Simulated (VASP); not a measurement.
Crystal: ErB.

```
Er B
1.0
     3.14321    0.00000    0.00000
    -1.57160    2.72210    0.00000
     0.00000    0.00000    4.97461
Er B
1 1
Direct
  0.00000 0.00000 0.00000
  0.33333 0.66667 0.50000
```

The cell was built from a structure type or drawn by symmetry, and may not be a known phase.

- Program: VASP 6.6.1
- Task: relaxation of cell and atoms
- Functional: PBE
- Potentials or basis: VASP PAW PBE potentials, release 64 (Er_3, B), 4f in core
- Cutoff: 500 eV
- k mesh: 6 × 6 × 4
- Occupations: gaussian, width 0.1 eV
- Spin: no spin polarisation

At the start: pressure -9.0 GPa; volume 21.28 Å³/atom.

Problem. Where does the relaxation end?

Solution. Over 12 steps the energy falls by 896.8 meV/atom and the volume is 18.63 Å³/atom (-12.5 %); space group P-6m2 (No. 187, to 0.1 Å) before and after.

The path:
| step | energy change (eV) | largest force (eV/Å) | pressure (GPa) | volume (Å³) |
| --- | --- | --- | --- | --- |
| 1 | 0.0000 | 0.0000 | -9.00 | 42.56 |
| 2 | -1.3540 | 0.0000 | 0.67 | 35.07 |
| 3 | -1.4609 | 0.0000 | 5.09 | 33.55 |
| 4 | -1.3464 | 0.0000 | 19.83 | 30.45 |
| 5 | -1.4858 | 0.0000 | 8.46 | 32.63 |
| 6 | -1.6756 | 0.0000 | 1.62 | 35.80 |
| 7 | -1.7003 | 0.0000 | -0.08 | 36.84 |
| 8 | -1.7634 | 0.0000 | -3.50 | 38.90 |
| 9 | -1.7331 | 0.0000 | -0.34 | 37.67 |
| 10 | -1.7836 | 0.0000 | -2.48 | 38.45 |
| 11 | -1.7912 | 0.0000 | 1.25 | 36.70 |
| 12 | -1.7936 | 0.0000 | -0.04 | 37.26 |

Final structure:
```xyz
2
Lattice="3.5850 0.0000 0.0000 -1.7925 3.1047 0.0000 0.0000 0.0000 3.3478" Properties=species:S:1:pos:R:3 pbc="T T T"
Er    0.0000    0.0000    0.0000
B     0.0000    2.0698    1.6739
```

Caveat: the k points lie up to 0.47 Å⁻¹ apart in the final cell, too coarse for converged energies and pressures of a metal; the electronic state changed during the relaxation; a cell axis changed by over 15 % at a fixed basis, so the end point is rough.

Time and hardware: the PBE cell relaxation behind this (2 atoms in its input) took 59 s of wall time on one MPI rank of Intel Xeon 6975P-C (Granite Rapids). The command was `mpirun -np 1 vasp_std > vasp.out`. The host was shared with other jobs, which can slow a run.
